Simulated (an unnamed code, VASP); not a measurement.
# KTaO3 in two plane-wave programs

Wanted: the spread between two codes on one cell, functional and k mesh. The cell is taken from a series of VASP runs on this material, whose earlier steps may have relaxed, scaled or displaced it; both programs get it as it stands.

Calculated with the unnamed code; plane waves, with VASP 6.6.1 beside it; relaxation of cell and atoms at PBEsol and relaxation of cell and atoms at PBE.

## Step 1: Starting point

The structure is cubic, space group Pm-3m (No. 221). Conventional cell: a = 3.988 Å, b = 3.988 Å, c = 3.988 Å, α = 90.00°, β = 90.00°, γ = 90.00°. Ta has 6 O at 1.99 Å nearest. Nearest to K lie 12 O at 2.82 Å. Nearest to O lie 2 Ta at 1.99 Å and 4 K at 2.82 Å. Farther neighbours and most contacts between anions are not listed.

Structure file:

```cif
data_structure
_symmetry_space_group_name_H-M 'P 1'
_symmetry_Int_Tables_number 1
_cell_length_a 3.9883
_cell_length_b 3.9883
_cell_length_c 3.9883
_cell_angle_alpha 90.000
_cell_angle_beta 90.000
_cell_angle_gamma 90.000
_cell_volume 63.44
loop_
_atom_site_label
_atom_site_type_symbol
_atom_site_fract_x
_atom_site_fract_y
_atom_site_fract_z
_atom_site_occupancy
Ta1 Ta 0.00000 0.00000 0.00000 1
K2 K 0.50000 0.50000 0.50000 1
O3 O 0.00000 0.00000 0.50000 1
O4 O 0.00000 0.50000 0.00000 1
O5 O 0.50000 0.00000 0.00000 1
```

## Step 2: VASP: relaxation of cell and atoms, PBEsol

The relaxed volume is the usual yardstick between codes: its relative difference is about their pressure difference at one cell divided by the bulk modulus.

Lines of VASP's logs that name or quote its potential files are left out.

Input file INCAR:

```
SYSTEM = KTaO3
PREC = Accurate
ENCUT = 520
EDIFF = 1E-07
NELM = 100
ISMEAR = 0
SIGMA = 0.03
LREAL = .FALSE.
ALGO = Normal
GGA = PS
NBANDS = 25
LORBIT = 11
LWAVE = .FALSE.
LCHARG = .FALSE.
KPAR = 4
IBRION = 2
NSW = 50
ISIF = 3
EDIFFG = -0.002
```

Input file POSCAR:

```
KTaO3
1.0
    3.9883000000      0.0000000000      0.0000000000
    0.0000000000      3.9883000000      0.0000000000
    0.0000000000      0.0000000000      3.9883000000
Ta K O
1 1 3
Direct
    0.0000000000      0.0000000000      0.0000000000
    0.5000000000      0.5000000000      0.5000000000
    0.0000000000      0.0000000000      0.5000000000
    0.0000000000      0.5000000000      0.0000000000
    0.5000000000      0.0000000000      0.0000000000
```

Input file KPOINTS:

```
Automatic mesh
0
Gamma
6 6 6
0 0 0
```

Potentials, in the order of the species: Ta_pv, K_sv and O (PBE family, release 64).

Started as:

```console
mpirun -np 4 vasp_std
```

Numbers of over 12 decimals in the logs are rounded to 6 here.

Output:

```text
[banner, memory and clock lines left out]
running    4 mpi-ranks, on    1 nodes
 distrk:  each k-point on    1 cores,    4 groups
 distr:  one band on    1 cores,    1 groups

 POSCAR found type information on POSCAR TaK O
 POSCAR found :  3 types and       5 ions
|                                                                             |
|               ----> ADVICE to this user running VASP <----                  |
|                                                                             |
|     You enforced a specific xc type in the INCAR file but a different       |
|     [... a line on the potential file left out ...]
|     I HOPE YOU KNOW WHAT YOU ARE DOING!                                     |
|                                                                             |

 LDA part: xc-table for (Slater+PW92), standard interpolation
 POSCAR, INCAR and KPOINTS ok, starting setup
 FFT: planning ... GRIDC
 FFT: planning ... GRID_SOFT
 FFT: planning ... GRID
 WAVECAR not read
 entering main loop
       N       E                     dE             d eps       ncg     rms          rms(c)
DAV:   1     0.324912349107E+03    0.32491E+03   -0.21271E+04  1000   0.152E+03
DAV:   2    -0.313850684876E+02   -0.35630E+03   -0.34689E+03  1174   0.425E+02
DAV:   3    -0.500506500917E+02   -0.18666E+02   -0.18596E+02  1413   0.962E+01
DAV:   4    -0.507299793697E+02   -0.67933E+00   -0.67850E+00  1664   0.117E+01
DAV:   5    -0.507334948715E+02   -0.35155E-02   -0.35151E-02  1333   0.861E-01    0.339E+01
DAV:   6    -0.431621638105E+02    0.75713E+01   -0.35672E+01  1317   0.407E+01    0.137E+01
DAV:   7    -0.429998504045E+02    0.16231E+00   -0.21584E+00  1247   0.919E+00    0.917E+00
DAV:   8    -0.429330734369E+02    0.66777E-01   -0.39274E-01  1337   0.523E+00    0.218E+00
DAV:   9    -0.429204687623E+02    0.12605E-01   -0.31612E-02  1289   0.136E+00    0.307E-01
DAV:  10    -0.429192127131E+02    0.12560E-02   -0.10583E-02  1397   0.699E-01    0.573E-02
DAV:  11    -0.429192280164E+02   -0.15303E-04   -0.73020E-04  1358   0.175E-01    0.312E-02
DAV:  12    -0.429192483095E+02   -0.20293E-04   -0.34125E-05  1469   0.485E-02    0.586E-03
DAV:  13    -0.429192474383E+02    0.87122E-06   -0.45607E-06  1264   0.175E-02    0.472E-03
DAV:  14    -0.429192473384E+02    0.99878E-07   -0.99655E-07  1323   0.615E-03
   1 F= -.42919247E+02 E0= -.42919247E+02  d E =-.429192E+02
 curvature:   0.00 expect dE= 0.000E+00 dE for cont linesearch  0.000E+00
 trial: gam= 0.00000 g(F)=  0.000E+00 g(S)=  0.363E-03 ort = 0.000E+00 (trialstep = 0.100E+01)
 search vector abs. value=  0.363E-03
 bond charge predicted
       N       E                     dE             d eps       ncg     rms          rms(c)
DAV:   1    -0.429213915472E+02   -0.21441E-02   -0.62673E-02  1157   0.227E+00    0.430E-01
DAV:   2    -0.429195921873E+02    0.17994E-02   -0.60526E-03  1163   0.545E-01    0.200E-01
DAV:   3    -0.429192282164E+02    0.36397E-03   -0.63624E-04  1377   0.233E-01    0.723E-02
DAV:   4    -0.429191903854E+02    0.37831E-04   -0.24403E-04  1457   0.937E-02    0.420E-02
DAV:   5    -0.429191910973E+02   -0.71186E-06   -0.13592E-05  1617   0.225E-02    0.115E-02
DAV:   6    -0.429191900022E+02    0.10951E-05   -0.41674E-06  1591   0.125E-02    0.334E-03
DAV:   7    -0.429191896067E+02    0.39546E-06   -0.17120E-07  1144   0.265E-03    0.584E-04
DAV:   8    -0.429191894892E+02    0.11752E-06   -0.70596E-09   677   0.692E-04    0.214E-04
DAV:   9    -0.429191895081E+02   -0.18957E-07   -0.19183E-09   551   0.278E-04
   2 F= -.42919190E+02 E0= -.42919190E+02  d E =0.578303E-04
 trial-energy change:    0.000058  1 .order    0.000058   -0.000363    0.000480
 step:   0.4307(harm=  0.4307)  dis= 0.00000  next Energy=   -42.919325 (dE=-0.781E-04)
 bond charge predicted
       N       E                     dE             d eps       ncg     rms          rms(c)
DAV:   1    -0.429200361860E+02   -0.84670E-03   -0.20297E-02  1146   0.129E+00    0.245E-01
DAV:   2    -0.429194504917E+02    0.58569E-03   -0.19502E-03  1154   0.310E-01    0.114E-01
DAV:   3    -0.429193318709E+02    0.11862E-03   -0.20738E-04  1374   0.133E-01    0.403E-02
DAV:   4    -0.429193216872E+02    0.10184E-04   -0.76673E-05  1454   0.527E-02    0.236E-02
DAV:   5    -0.429193251285E+02   -0.34413E-05   -0.44776E-06  1642   0.129E-02    0.620E-03
DAV:   6    -0.429193262037E+02   -0.10751E-05   -0.13250E-06  1547   0.713E-03    0.193E-03
DAV:   7    -0.429193265125E+02   -0.30887E-06   -0.63043E-08   867   0.155E-03    0.310E-04
DAV:   8    -0.429193265718E+02   -0.59253E-07   -0.66273E-09   544   0.580E-04
   3 F= -.42919327E+02 E0= -.42919327E+02  d E =-.792333E-04
 curvature:  -0.22 expect dE=-0.290E-08 dE for cont linesearch -0.290E-08
 trial: gam=-0.00605 g(F)=  0.239E-66 g(S)=  0.135E-07 ort = 0.221E-05 (trialstep = 0.886E+00)
 search vector abs. value=  0.100E-09
 reached required accuracy - stopping structural energy minimisation
```

OUTCAR, selected parts (step 2):

```text
ion  position               nearest neighbor table
   1  0.000  0.000  0.000-   3 1.99   4 1.99   5 1.99   3 1.99   4 1.99   5 1.99   2 3.45   2 3.45
                             2 3.45   2 3.45   2 3.45   2 3.45   2 3.45   2 3.45
   2  0.500  0.500  0.500-   3 2.82   4 2.82   5 2.82   4 2.82   5 2.82   3 2.82   5 2.82   5 2.82
                             3 2.82   4 2.82   4 2.82   3 2.82   1 3.45   1 3.45   1 3.45   1 3.45
   3  0.000  0.000  0.500-   1 1.99   1 1.99   2 2.82   2 2.82   2 2.82   2 2.82
   4  0.000  0.500  0.000-   1 1.99   1 1.99   2 2.82   2 2.82   2 2.82   2 2.82
   5  0.500  0.000  0.000-   1 1.99   1 1.99   2 2.82   2 2.82   2 2.82   2 2.82

  LATTYP: Found a simple cubic cell.
 ALAT       =     3.9883000000

 Subroutine GETGRP returns: Found 48 space group operations
 (whereof 48 operations were pure point group operations)

The static configuration has the point symmetry O_h .

 Found     20 irreducible k-points:

   k-points           NKPTS =     20   k-points in BZ     NKDIM =     20   number of bands    NBANDS=     25

   dimension x,y,z NGX =    30 NGY =   30 NGZ =   30
   dimension x,y,z NGXF=    60 NGYF=   60 NGZF=   60

   ENCUT  =  520.0 eV  38.22 Ry    6.18 a.u.   7.42  7.42  7.42*2*pi/ulx,y,z

   NELECT =      38.0000    total number of electrons

 k-points in reciprocal lattice and weights: Automatic mesh
   0.00000000  0.00000000  0.00000000       0.005
   0.16666667  0.00000000  0.00000000       0.028
   0.33333333  0.00000000  0.00000000       0.028
   0.50000000  0.00000000  0.00000000       0.014
   0.16666667  0.16666667  0.00000000       0.056
   0.33333333  0.16666667  0.00000000       0.111
   0.50000000  0.16666667  0.00000000       0.056
   0.33333333  0.33333333  0.00000000       0.056
   0.50000000  0.33333333  0.00000000       0.056
[...]
0.50000000  0.50000000  0.33333333       0.028
   0.50000000  0.50000000  0.50000000       0.005

 average (electrostatic) potential at core
       1 -40.4963       2 -32.5536       3 -71.8746       4 -71.8746       5 -71.8746

 E-fermi :   1.8250

 k-point     1 :       0.0000    0.0000    0.0000
  band No.  band energies     occupation
    ...
     15       0.5818      2.00000
     16       0.5818      2.00000
     17       1.0297      2.00000
     18       1.0297      2.00000
     19       1.0297      2.00000
     20       3.7322      0.00000
     21       3.7322      0.00000
     22       3.7322      0.00000
     23       8.0859      0.00000
     24       8.3933      0.00000
    ...

 k-point     2 :       0.1667    0.0000    0.0000
  band No.  band energies     occupation
    ...
     15       0.1725      2.00000
     16       0.3445      2.00000
     17       0.4558      2.00000
     18       0.9144      2.00000
     19       0.9144      2.00000
     20       3.7713      0.00000
     21       4.5457      0.00000
     22       4.5457      0.00000
     23       8.4075      0.00000
     24       8.5255      0.00000
    ...

 k-point     3 :       0.3333    0.0000    0.0000
  band No.  band energies     occupation
    ...
     15      -0.4523      2.00000
     16      -0.3086      2.00000
     17       0.2205      2.00000
     18       0.8308      2.00000
     19       0.8308      2.00000
     20       3.8523      0.00000
     21       5.9353      0.00000
     22       5.9353      0.00000
     23       8.4269      0.00000
     24       9.4316      0.00000
    ...

  Total        0.0006818      0.0006818      0.0006818      0.0000000     -0.0000000      0.0000000
  in kB        0.0171949      0.0171949      0.0171949      0.0000000     -0.0000000      0.0000000
  external PRESSURE =       0.0171949 kB  Pullay stress =       0.0000000 kB

  energy-cutoff  :      520.00
  volume of cell :       63.53
      direct lattice vectors                 reciprocal lattice vectors
     3.990155542 -0.000000000 -0.000000000     0.250616797  0.000000000 -0.000000000
    -0.000000000  3.990155542 -0.000000000     0.000000000  0.250616797  0.000000000
     0.000000000 -0.000000000  3.990155542     0.000000000  0.000000000  0.250616797

 POSITION                                       TOTAL-FORCE (eV/Angst)
 -----------------------------------------------------------------------------------
      0.00000      0.00000      0.00000        -0.000000      0.000000      0.000000
      1.99508      1.99508      1.99508         0.000000     -0.000000      0.000000
      0.00000     -0.00000      1.99508         0.000000     -0.000000      0.000000
     -0.00000      1.99508     -0.00000        -0.000000      0.000000      0.000000
      1.99508     -0.00000     -0.00000        -0.000000      0.000000      0.000000
 -----------------------------------------------------------------------------------
    total drift:                                0.000000     -0.000000      0.000000

  FREE ENERGIE OF THE ION-ELECTRON SYSTEM (eV)
  ---------------------------------------------------
  free  energy   TOTEN  =       -42.9193265718 eV

  energy  without entropy=      -42.9193265718  energy(sigma->0) =      -42.91932657

 reached required accuracy - stopping structural energy minimisation

 total charge
# of ion       s       p       d       tot
------------------------------------------
    1        0.348   6.359   2.071   8.778
    2        1.960   5.586   0.049   7.595
    3        1.558   3.500   0.000   5.058
    4        1.558   3.500   0.000   5.058
    5        1.558   3.500   0.000   5.058
--------------------------------------------------
tot          6.981  22.446   2.120  31.547

[... 3 further parts left out ...]
```

CONTCAR:

```
KTaO3
   1.00000000000000
     3.9901555421963706   -0.0000000000000000   -0.0000000000000000
    -0.0000000000000000    3.9901555421963706   -0.0000000000000000
     0.0000000000000000   -0.0000000000000000    3.9901555421963706
  Ta              K               O
     1     1     3
Direct
     0.0000000000000000    0.0000000000000000    0.0000000000000000
     0.5000000000000000    0.5000000000000000    0.5000000000000000
     0.0000000000000000    0.0000000000000000    0.5000000000000000
     0.0000000000000000    0.5000000000000000    0.0000000000000000
     0.5000000000000000    0.0000000000000000    0.0000000000000000
```

## Step 3: unnamed code: relaxation of cell and atoms, PBEsol

The unnamed code runs on its default PAW (the set named soft_2) files.

The same cell, functional, mesh and smearing now go to the unnamed code, which takes its cutoff from its data sets.

Input file input.yaml:

```yaml
crystal:
  lattice:
    - [3.9883, 0.0, 0.0]
    - [0.0, 3.9883, 0.0]
    - [0.0, 0.0, 3.9883]
  atoms:
    - { symbol: Ta, position: [0.0, 0.0, 0.0] }
    - { symbol: K, position: [0.5, 0.5, 0.5] }
    - { symbol: O, position: [0.0, 0.0, 0.5] }
    - { symbol: O, position: [0.0, 0.5, 0.0] }
    - { symbol: O, position: [0.5, 0.0, 0.0] }
hamiltonian:
  xc: pbesol
  pseudopotentials: { kind: paw }
kpoints:
  mp_grid: { grid: [6, 6, 6] }
scf:
  occupations: { method: gaussian, width: 0.03 }
relax:
  f_tol: 0.01
  max_steps: 60
  cell: { stress_tol: 0.05 }
output:
  forces: true
  stress: true
```

Started as:

```console
dft run input.yaml --threads 4 --pin off --max-ram 9216MiB --backend cpu --events-out ev --progress --plain --runs-dir out
```

Output:

```text
Engine: dft, aarch64-unknown-linux-gnu
Pseudopotentials: kind: paw
Pseudopotential: Ta, paw, valence charge 13, recommended cutoff 420 eV (normal), Ta.paw
Pseudopotential: K, paw, valence charge 9, recommended cutoff 420 eV (normal), K.paw
Pseudopotential: O, paw, valence charge 6, recommended cutoff 420 eV (normal), O.paw
Functional definition: PBEsol
  exchange = pbesol_x
  correlation = pbesol_c
Crystal: 5 atoms, lattice volume = 63.440 Å³
Basis set: ecut = 420 eV, 1237 PW (Γ), exchange–correlation on 54×54×54 points (8 copies of the dense FFT grid, shifted against one another)
Bands: 25, of which v1, the nominal top of the filled ones, is band 20 counted from 1 (19 counted from 0)
Symmetry: 48 space group operations
Space group: Pm-3m (ITA 221), of the structure as read, at distance tolerance 4.0e-5 Å
k-points: 20 of 216
Non-local potential: Ta, projectors of the file, l = 0: 3, l = 1: 2, l = 2: 2, l = 3: 1
Non-local potential: K, projectors of the file, l = 0: 3, l = 1: 2, l = 2: 2
Non-local potential: O, projectors of the file, l = 0: 2, l = 1: 2, l = 2: 1
PAW form: soft (Blöchl's): semilocal exchange-correlation on the pseudo side does not see the compensation charge
PAW frozen core: Ta, regenerated for the run's functional, and the local potential with it (the file was generated under x = pbe(κ = 0.804, μ = 0.219515), c = pbe(β = 0.066725))
PAW frozen core: K, regenerated for the run's functional, and the local potential with it (the file was generated under x = pbe(κ = 0.804, μ = 0.219515), c = pbe(β = 0.066725))
PAW frozen core: O, regenerated for the run's functional, and the local potential with it (the file was generated under x = pbe(κ = 0.804, μ = 0.219515), c = pbe(β = 0.066725))
PAW one-centre angular grid: Ta, 590 points (default); XC on 64 Gauss nodes
PAW one-centre angular grid: K, 110 points (default); XC on 64 Gauss nodes
PAW one-centre angular grid: O, 110 points (default); XC on 64 Gauss nodes
Initial density: superposition of atomic densities (neutral atoms: chi_scale 0, normalization atom), corrected by the library's trained network
Initial wavefunctions: pseudopotential atomic-orbital guess
Functional: x = pbesol(κ = 0.804, μ = 0.123457), c = pbesol(β = 0.046)
SCF iter   1: F=—  HF=-13011.109908 eV  |F-HF|=—  |Δ(HF+E_count)|=         —  Δρ=1.73e-2  dr2=1.64e-1  ethr=1.77e-3  ⟨swp⟩=6.5  Hψ=2477  notcnv=0
preconditioner: auto → Resta (q_TF=auto, 2.526 Å⁻¹)  ε∞=4.8  [insulator: Δε(μ)=1.861 eV  Ē_g=13.041 eV  σ=0.030 eV  W_gap=1.00  n_scr=18 (ndim 8)  ℏωp=25.5 eV  f_vac=0.012  D(μ)=0.00/eV (n_scr^D=0)  ε∞_Penn≈4.8]
SCF iter   2: F=—  HF=-13011.073727 eV  |F-HF|=—  |Δ(HF+E_count)|=   3.62e-2  Δρ=4.66e-3  dr2=9.94e-3  ethr=4.09e-4  ⟨swp⟩=2.1  Hψ=959  notcnv=0  defer=19
SCF iter   3: F=—  HF=-13011.071524 eV  |F-HF|=—  |Δ(HF+E_count)|=   2.20e-3  Δρ=1.29e-3  dr2=8.20e-4  ethr=2.48e-5  ⟨swp⟩=2.0  Hψ=801  notcnv=0  defer=20
SCF iter   4: F=—  HF=-13011.071525 eV  |F-HF|=—  |Δ(HF+E_count)|=   8.71e-7  Δρ=2.01e-4  dr2=2.27e-5  ethr=2.05e-6  ⟨swp⟩=2.5  Hψ=907  notcnv=0  defer=20
SCF iter   5: F=—  HF=-13011.071019 eV  |F-HF|=—  |Δ(HF+E_count)|=   5.06e-4  Δρ=3.73e-5  dr2=1.56e-6  ethr=5.68e-8  ⟨swp⟩=2.8  Hψ=983  notcnv=0  defer=20
SCF iter   6: F=—  HF=-13011.071020 eV  |F-HF|=—  |Δ(HF+E_count)|=   3.16e-7  Δρ=1.52e-5  dr2=2.05e-7  ethr=3.89e-9  ⟨swp⟩=2.7  Hψ=877  notcnv=0  defer=20
SCF iter   7: F=-13011.071020 eV  HF=-13011.071020 eV  |F-HF|=9.04e-10  |Δ(HF+E_count)|=   8.16e-8  Δρ=2.46e-6  dr2=2.88e-9  ethr=2.50e-10  ⟨swp⟩=4.2  Hψ=1677  notcnv=0
SCF 1 converged in 7 iterations: F = -13011.071020 eV  dr2 = 2.88e-9
  greatest PAW one-centre occupation: 1.000 electrons in one spin orbital (limit 2), on the Ta atom at site 0 (counted from 0), in its partial waves of l = 0
relax step   1: F+E_penalty+E_count = -13011.07101971 eV  Δ(F+E_penalty+E_count) = +0.000e0 eV  max|allowed force component| = 1.115e-29 eV/Å  Δτ_max = 0.0000 Å  P = -0.458 GPa  Ω = 63.440 Å³  (7 SCF iters, dr2 threshold 1.00e-7 eV, accepted)
[...]
relax step   2: F+E_penalty+E_count = -13011.07185946 eV  Δ(F+E_penalty+E_count) = -8.398e-4 eV  max|allowed force component| = 1.273e-29 eV/Å  Δτ_max = 0.0000 Å  P = +0.113 GPa  Ω = 63.267 Å³  energy of the carried Pulay correction = +6.528e-4 eV  (4 SCF iters, dr2 threshold 5.00e-7 eV, accepted)
[...]
relax step   3: F+E_penalty+E_count = -13011.07174219 eV  Δ(F+E_penalty+E_count) = +1.173e-4 eV  max|allowed force component| = 1.062e-29 eV/Å  Δτ_max = 0.0000 Å  P = -0.000 GPa  Ω = 63.301 Å³  energy of the carried Pulay correction = +5.233e-4 eV  (4 SCF iters, dr2 threshold 3.22e-8 eV, accepted)
[...]
relax step   4: F+E_penalty+E_count = -13011.07129600 eV  Δ(F+E_penalty+E_count) = +4.462e-4 eV  max|allowed force component| = 3.892e-30 eV/Å  Δτ_max = 0.0000 Å  P = -0.014 GPa  Ω = 63.301 Å³  stress off target by 1.36e-2 GPa  SCF on the basis re-selected at this cell (its energy is not comparable with the rows above)  (5 SCF iters)
basis re-selected at this cell: Δ(F+E_penalty+E_count) = +4.462e-4 eV, ΔP = -0.014 GPa vs the last step (what re-selecting the basis moved, of the pressure what is left beyond the Pulay correction that the steps carried, after the strain that the cell walked since its last selection, with what the two solves' SCF thresholds leave and, on support functions, any second-order correction that the steps lacked; it is no m [...]
SCF converged after 5 iterations
Free energy (F): -13011.071296 eV
Harris-Foulkes:  -13011.071296 eV  (|F-HF|=2.55e-11)
Internal energy: -13011.071296 eV  (E = F + TS)
E sigma→0 (E₀):  -13011.071296 eV
Fermi energy:    9.744436 eV
--- Per-component energies (eV) ---
  E_band       = -254.825367
  E_kinetic    = 1143.217732
  E_local      = -2218.067892  (includes V_loc(G=0)·N_el)
  E_nonlocal   = 175.034141
  E_hartree    = 772.623748
  E_xc         = -569.364327
  E_vxc        = -648.456715  (∫ρ·V_xc dr)
  E_paw        = -9491.546601  (= ΣΔE_a)
  E_vpaw       = -251.807427  (= ΣTr[D̂ρ^β])
  E_aug_tail   = 0.007376  (compensation charges beyond the density's cutoff)
  E_ewald      = -2823.402867
  E_core_change = 0.427395  (= ΣΔE_core)
  E_smearing   = -0.000000  (= −TS)
  E_closure    = -0.000000  (closes the sum)
  Σ components = -13011.071296   (vs F -13011.071296, Δ=0.00e0)
--- Forces (eV/Å), atoms counted from 1 ---
  atom   1  Ta     0.00000000     0.00000000     0.00000000
  atom   2  K      0.00000000     0.00000000    -0.00000000
  atom   3  O     -0.00000000    -0.00000000     0.00000000
  atom   4  O     -0.00000000     0.00000000    -0.00000000
  atom   5  O      0.00000000    -0.00000000    -0.00000000
  max |Σ_I F_I| component: 3.16e-30 eV/Å
--- Stress (GPa, compression-positive) ---
       -0.013612       0.000000       0.000000
       -0.000000      -0.013612      -0.000000
        0.000000      -0.000000      -0.013612
  P = ⅓ Tr σ = -0.0136 GPa (-0.136 kbar)
--- Relaxed structure (3 steps of the walk, 3 accepted, 1 SCFs on fresh bases) ---
  F+E_penalty+E_count = -13011.07129600 eV   max|allowed force component| = 3.892e-30 eV/Å   (the final SCF, on the basis selected at the relaxed cell)
  cell:  # Å, volume = 63.3009 Å³
    - [3.985382, 0.0, 0.0]
    - [0.0, 3.985382, 0]
    - [0.0, 0, 3.985382]
  atoms:
    - { symbol: Ta, position: [0, 0, 0] }
    - { symbol: K, position: [0.5, 0.5, 0.5] }
    - { symbol: O, position: [0, 0, 0.5] }
    - { symbol: O, position: [0, 0.5, 0] }
    - { symbol: O, position: [0.5, 0, 0] }
```

Run time: 2.2 s. Hardware: 4 threads of Arm Neoverse V1, shared host; peak memory 0.36 GiB.

[end of part 1 of 2]

[Lines on the potential files, build, host, timing and source positions are cut from VASP's logs without a mark.]

[Logs are printed without paths, hosts, clocks, repeated set-up lines and the standing remarks that a program may print on its own settings, such as how far it seeks lower states.]

[Hosts, paths, dates, database ids (printed as entryN), source tags and the programs' standing remarks are cut or masked in the printed files.]
